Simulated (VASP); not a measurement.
# ScAg4 (I4/m) in VASP: single point with LDA

Aim: the single point of ScAg4 with LDA.

Everything below comes from runs of VASP 6.6.1. Logs are shortened: lines on timing, memory, paths and dates and some standing lists are left out, and cuts for length are marked.

### Step 1. The cell of the first run

Symmetry: I4/m, No. 87, tetragonal system. The conventional cell has a = 6.439 Å, b = 6.439 Å, c = 3.986 Å, α = 90.00°, β = 90.00°, γ = 90.00°. Within 3.8 Å of Sc (site symmetry 4/m) lie 12 Ag at 2.85 to 2.88 Å. Ag (site symmetry m) has 9 Ag at 2.84 to 2.88 Å and 3 Sc at 2.85 to 2.88 Å within 3.7 Å.

### Step 2. Single point, LDA

File INCAR:

```
SYSTEM = ScAg4
PREC     = Accurate       ! precision mode
ENCUT    = 520            ! plane-wave cutoff, eV
EDIFF    = 1E-6           ! SCF threshold, eV
ISMEAR   = -1             ! smearing method
SIGMA    = 0.05           ! smearing width, eV
LREAL    = .False.        ! projectors in reciprocal space
LASPH    = .True.         ! aspherical terms in the spheres
NELM     = 100            ! most SCF steps
ALGO     = Normal         ! electronic algorithm
ISIF     = 2              ! what is computed and relaxed
LWAVE    = .False.        ! write WAVECAR
LCHARG   = .False.        ! write CHGCAR
GGA      = CA             ! functional
NBANDS   = 36             ! bands
```

File KPOINTS:

```
regular mesh
0
Gamma
  11 11 11
  0 0 0
```

File POSCAR:

```
ScAg4
1.0
   -3.2193772178      3.2193772178      1.9931772583
    3.2193772178     -3.2193772178      1.9931772583
    3.2193772178      3.2193772178     -1.9931772583
Sc Ag
1 4
Direct
    0.0000000000      0.0000000000      0.0000000000
    0.8006591849      0.5996725493      0.4003317343
    0.4003274507      0.8006591849      0.2009866356
    0.5996725493      0.1993408151      0.7990133644
    0.1993408151      0.4003274507      0.5996682657
```

Potentials or basis: VASP PAW LDA potentials, release 64 (Sc_sv, Ag).

Started as:

```
cat potpaw_LDA.64/Sc_sv/POTCAR potpaw_LDA.64/Ag/POTCAR > POTCAR
mpirun -np 1 vasp_std > vasp.out
```

OUTCAR:

```text
SYSTEM = ScAg4
   PREC = Accurate
   ENCUT = 520
   EDIFF = 1E-6
   ISMEAR = -1
   LREAL = .False.
   LASPH = .True.
   NELM = 100
   ISIF = 2
   GGA = CA

 ion  position               nearest neighbor table
   1  0.000  0.000  0.000-   3 2.85   4 2.85   4 2.85   3 2.85   2 2.85   5 2.85   5 2.85   2 2.85
                             2 2.88   5 2.88   4 2.88   3 2.88
   2  0.801  0.600  0.400-   4 2.84   4 2.84   3 2.84   3 2.84   1 2.85   1 2.85   5 2.85   5 2.85
                             5 2.87   1 2.88   3 2.88   4 2.88
   3  0.400  0.801  0.201-   5 2.84   5 2.84   2 2.84   2 2.84   1 2.85   1 2.85   4 2.85   4 2.85
                             4 2.87   1 2.88   2 2.88   5 2.88
   4  0.600  0.199  0.799-   2 2.84   2 2.84   5 2.84   5 2.84   1 2.85   1 2.85   3 2.85   3 2.85
                             3 2.87   1 2.88   5 2.88   2 2.88
   5  0.199  0.400  0.600-   3 2.84   3 2.84   4 2.84   4 2.84   1 2.85   1 2.85   2 2.85   2 2.85
                             2 2.87   1 2.88   4 2.88   3 2.88

  LATTYP: Found a body centered tetragonal cell.
 ALAT       =     6.4387544356
 C/A-ratio  =     0.6191188927

  Lattice vectors:

 A1 = (  -3.2193772178,   3.2193772178,   1.9931772583)
 A2 = (   3.2193772178,  -3.2193772178,   1.9931772583)
 A3 = (   3.2193772178,   3.2193772178,  -1.9931772583)

Analysis of symmetry for initial positions (statically):
=====================================================================
 Subroutine PRICEL returns:
 Original cell was already a primitive cell.

 Routine SETGRP: Setting up the symmetry group for a
 body centered tetragonal supercell.

 Subroutine GETGRP returns: Found  8 space group operations
 (whereof  8 operations were pure point group operations)
 out of a pool of 16 trial point group operations.

The static configuration has the point symmetry C_4h.

Analysis of symmetry for dynamics (positions and initial velocities):
=====================================================================
 Subroutine PRICEL returns:
 Original cell was already a primitive cell.

 Routine SETGRP: Setting up the symmetry group for a
 body centered tetragonal supercell.

 Subroutine GETGRP returns: Found  8 space group operations
 (whereof  8 operations were pure point group operations)
 out of a pool of 16 trial point group operations.

The dynamic configuration has the point symmetry C_4h.

 Subroutine INISYM returns: Found  8 space group operations
 (whereof  8 operations are pure point group operations),
 and found     1 'primitive' translations

----------------------------------------------------------------------------------------

                                     Primitive cell

  volume of cell :      82.6323

  direct lattice vectors                    reciprocal lattice vectors
    -3.219377218  3.219377218  1.993177258     0.000000000  0.155309542  0.250855762
     3.219377218 -3.219377218  1.993177258     0.155309542  0.000000000  0.250855762
     3.219377218  3.219377218 -1.993177258     0.155309542  0.155309542  0.000000000

  length of vectors
     4.970063875  4.970063875  4.970063875     0.295041806  0.295041806  0.219640860

  position of ions in fractional coordinates (direct lattice)
     0.000000000  0.000000000  0.000000000
     0.800659185  0.599672549  0.400331734
     0.400327451  0.800659185  0.200986636
     0.599672549  0.199340815  0.799013364
     0.199340815  0.400327451  0.599668266

  ion indices of the primitive-cell ions
   primitive index   ion index
                 1           1
                 2           2
                 3           3
                 4           4
                 5           5

----------------------------------------------------------------------------------------

 KPOINTS: regular mesh

Automatic generation of k-mesh.
 Grid dimensions read from file:
 generate k-points for:   11   11   11

 Generating k-lattice:

  Cartesian coordinates                     Fractional coordinates (reciprocal lattice)
     0.000000000  0.014119049  0.022805069     0.090909091  0.000000000  0.000000000
     0.014119049  0.000000000  0.022805069     0.000000000  0.090909091  0.000000000
     0.014119049  0.014119049  0.000000000     0.000000000  0.000000000  0.090909091

  Length of vectors
     0.026821982  0.026821982  0.019967351

  Shift w.r.t. Gamma in fractional coordinates (k-lattice)
     0.000000000  0.000000000  0.000000000

 Subroutine IBZKPT returns following result:
 ===========================================

 Found    186 irreducible k-points:

 Following reciprocal coordinates:
            Coordinates               Weight
  0.000000  0.000000  0.000000      1.000000
  0.090909 -0.000000  0.000000      8.000000
  0.181818  0.000000 -0.000000      8.000000
  0.272727  0.000000 -0.000000      8.000000
  0.363636  0.000000 -0.000000      8.000000
  0.454545  0.000000 -0.000000      8.000000
[... 16 lines left out ...]
 -0.090909  0.181818 -0.000000      8.000000
 -0.090909  0.090909  0.000000      4.000000
 [... further k-points ...]
   k-points           NKPTS =    186   k-points in BZ     NKDIM =    186   number of bands    NBANDS=     36
   number of dos      NEDOS =    301   number of ions     NIONS =      5
   total plane-waves  NPLWV =  64000
   dimension x,y,z NGX =    40 NGY =   40 NGZ =   40
   dimension x,y,z NGXF=    80 NGYF=   80 NGZF=   80
   ions per type =               1   4
   NGX,Y,Z   is equivalent  to a cutoff of  13.38, 13.38, 13.38 a.u.
   NGXF,Y,Z  is equivalent  to a cutoff of  26.76, 26.76, 26.76 a.u.
 SYSTEM =  ScAg4
   PREC   = accura    normal or accurate (medium, high low for compatibility)
   ISTART =      0    job   : 0-new  1-cont  2-samecut
   ICHARG =      2    charge: 1-file 2-atom 10-const
   ISPIN  =      1    spin polarized calculation?
   LNONCOLLINEAR =      F non collinear calculations
   LSORBIT =      F    spin-orbit coupling
   LASPH  =      T    aspherical Exc in radial PAW
   ENCUT  =  520.0 eV  38.22 Ry    6.18 a.u.   9.24  9.24  9.24*2*pi/ulx,y,z
   NELM   =    100;   NELMIN=  2; NELMDL= -5     # of ELM steps
   EDIFF  = 0.1E-05   stopping-criterion for ELM
   LREAL  =      F    real-space projection
   EDIFFG = 0.1E-04   stopping-criterion for IOM
   NSW    =      0    number of steps for IOM
   IBRION =     -1    ionic relax: 0-MD 1-quasi-New 2-CG
   NFREE  =      0    steps in history (QN), initial steepest desc. (CG)
   ISIF   =      2    stress and relaxation
   ISYM   =      2    0-nonsym 1-usesym 2-fastsym
   POTIM  = 0.5000    time-step for ionic-motion
   TEBEG  =    0.0;   TEEND  =   0.0 temperature during run
   PSTRESS=    0.0 pullay stress
   NELECT =      55.0000    total number of electrons
   NUPDOWN=      -1.0000    fix difference up-down
   EMIN   =  10.00;   EMAX   =-10.00  energy-range for DOS
   EFERMI =   0.00;   METHOD = LEGACY
   ISMEAR =    -1;   SIGMA  =   0.05  broadening in eV -4-tet -1-fermi 0-gaus
   EFERMI_NEDOS =   21; number of points for ismear=-14 and -15
   IALGO  =     38    algorithm
   IMIX   =      4    mixing-type and parameters
     AMIX     =   0.40;   BMIX     =  1.00
     AMIX_MAG =   1.60;   BMIX_MAG =  1.00
  volume/ion in A,a.u.               =      16.53       111.53
  Fermi-wavevector in a.u.,A,eV,Ry     =   1.429374  2.701125 27.798195  2.043110
  Thomas-Fermi vector in A             =   2.549334
   LORBIT       =      0    0 simple, 1 ext, 2 COOP (PROOUT), +10 PAW based schemes
   GGA     = CA    functional components
   LHFCALC =     F    Hartree Fock is set to
   AEXX    =    0.0000 exact exchange contribution
   IVDW    =     0    specifies the selected vdW correction
   LEPSILON=     F    determine dielectric tensor
   LRPA    =     F    only Hartree local field effects (RPA)
 non-spin polarized calculation
  energy-cutoff  :      520.00
  volume of cell :       82.63
 maximum number of plane-waves:      2247
 NGX is ok and might be reduce to    40
   NGX = 19   NGY = 19   NGZ = 19

 number of electron      54.9999990 magnetization

 Free energy of the ion-electron system (eV)
  ---------------------------------------------------
  ext. energy  EPLUGINS =         0.00000000
  ---------------------------------------------------
  free energy    TOTEN  =       -23.11302944 eV

  energy without entropy =      -23.09954409  energy(sigma->0) =      -23.10628677

 E-fermi :   8.4714     XC(G=0): -12.6173

 val. band max:        8.4616195504   @ k =  -0.1818   0.3636   0.1818
 cond. band min:       8.5030255139   @ k =  -0.0909  -0.1818   0.0000
 fundamental gap:      0.0414059635
 Fermi energy:         8.4714049357

 k-point     1 :       0.0000    0.0000    0.0000
  band No.  band energies     occupation
      1     -40.6956      2.00000
      2     -19.7176      2.00000
      3     -19.7176      2.00000
      4     -19.6525      2.00000
      5       0.4502      2.00000
      6       2.3403      2.00000
[... 28 lines left out ...]
     35      16.1159      0.00000
     36      16.8652      0.00000

 k-point     2 :       0.0909   -0.0000    0.0000
  band No.  band energies     occupation
      1     -40.6954      2.00000
      2     -19.7176      2.00000
      3     -19.7176      2.00000
      4     -19.6550      2.00000
      5       0.5780      2.00000
      6       2.3148      2.00000
[... 28 lines left out ...]
     35      14.7552      0.00000
     36      15.6914      0.00000

 k-point     3 :       0.1818    0.0000   -0.0000
  band No.  band energies     occupation
      1     -40.6950      2.00000
      2     -19.7174      2.00000
      3     -19.7173      2.00000
      4     -19.6614      2.00000
      5       0.9433      2.00000
      6       2.2173      2.00000
[... 28 lines left out ...]
     35      14.0869      0.00000
     36      14.4563      0.00000
[... 742 lines left out ...]
 k-point    23 :      -0.0909    0.1818   -0.0000
  band No.  band energies     occupation
      1     -40.6954      2.00000
      2     -19.7183      2.00000
      3     -19.7174      2.00000
      4     -19.6548      2.00000
      5       0.7154      2.00000
      6       2.1504      2.00000
[... 28 lines left out ...]
     35      14.5255      0.00000
     36      15.2744      0.00000

 k-point    24 :      -0.0909    0.0909    0.0000
  band No.  band energies     occupation
      1     -40.6955      2.00000
      2     -19.7180      2.00000
      3     -19.7175      2.00000
      4     -19.6525      2.00000
      5       0.5210      2.00000
      6       2.2521      2.00000
[... 28 lines left out ...]
     35      15.9032      0.00000
     36      16.3995      0.00000

 [... further k-points ...]

------------------------ aborting loop because EDIFF is reached ----------------------------------------

  FORCE on cell =-STRESS in cart. coord.  units (eV):
  Direction    XX          YY          ZZ          XY          YZ          ZX
  --------------------------------------------------------------------------------------
  -------------------------------------------------------------------------------------
  Total        0.1333179      0.1333179      0.1291603     -0.0000000     -0.0000000      0.0000000
  in kB        2.5849337      2.5849337      2.5043203     -0.0000000     -0.0000000      0.0000000
  external PRESSURE =       2.5580626 kB  Pullay stress =       0.0000000 kB

 VOLUME and BASIS-vectors are now :
 -----------------------------------------------------------------------------
  energy-cutoff  :      520.00
  volume of cell :       82.63
      direct lattice vectors                 reciprocal lattice vectors
    -3.219377218  3.219377218  1.993177258     0.000000000  0.155309542  0.250855762
     3.219377218 -3.219377218  1.993177258     0.155309542  0.000000000  0.250855762
     3.219377218  3.219377218 -1.993177258     0.155309542  0.155309542  0.000000000

 POSITION                                       TOTAL-FORCE (eV/Angst)
 -----------------------------------------------------------------------------------
      0.00000      0.00000      0.00000        -0.000000     -0.000000      0.000000
      0.64177      1.93587      1.99318        -0.004328      0.008704      0.000000
      1.93587     -0.64177      1.99318         0.008704      0.004328      0.000000
      1.28351      3.86114      0.00000        -0.008704     -0.004328      0.000000
      2.57761      1.28351      0.00000         0.004328     -0.008704     -0.000000
 -----------------------------------------------------------------------------------
    total drift:                                0.000000      0.000000      0.000000

  FREE ENERGIE OF THE ION-ELECTRON SYSTEM (eV)
  ---------------------------------------------------
  free  energy   TOTEN  =       -23.1130294447 eV

  energy  without entropy=      -23.0995440875  energy(sigma->0) =      -23.10628677
```

Wall time 8.7 min (1 thread of Intel Xeon Platinum 8259CL at 2.50GHz (Skylake/Cascade Lake), shared host); peak memory 0.54 GiB.

Results:

* Free energy: -23.1130 eV
* Pressure: 0.3 GPa
* Largest force: 0.010 eV/Å
* Band gap on the k mesh: zero (an odd number of electrons rules out a gap without spin polarisation)

Forces in eV/Å, atoms in the order of the input:
```
Sc   0.000  0.000  0.000
Ag  -0.004  0.009  0.000
Ag   0.009  0.004  0.000
Ag  -0.009 -0.004  0.000
Ag   0.004 -0.009  0.000
```

The gap in the log of VASP goes by the Fermi energy; the results here count the filled bands.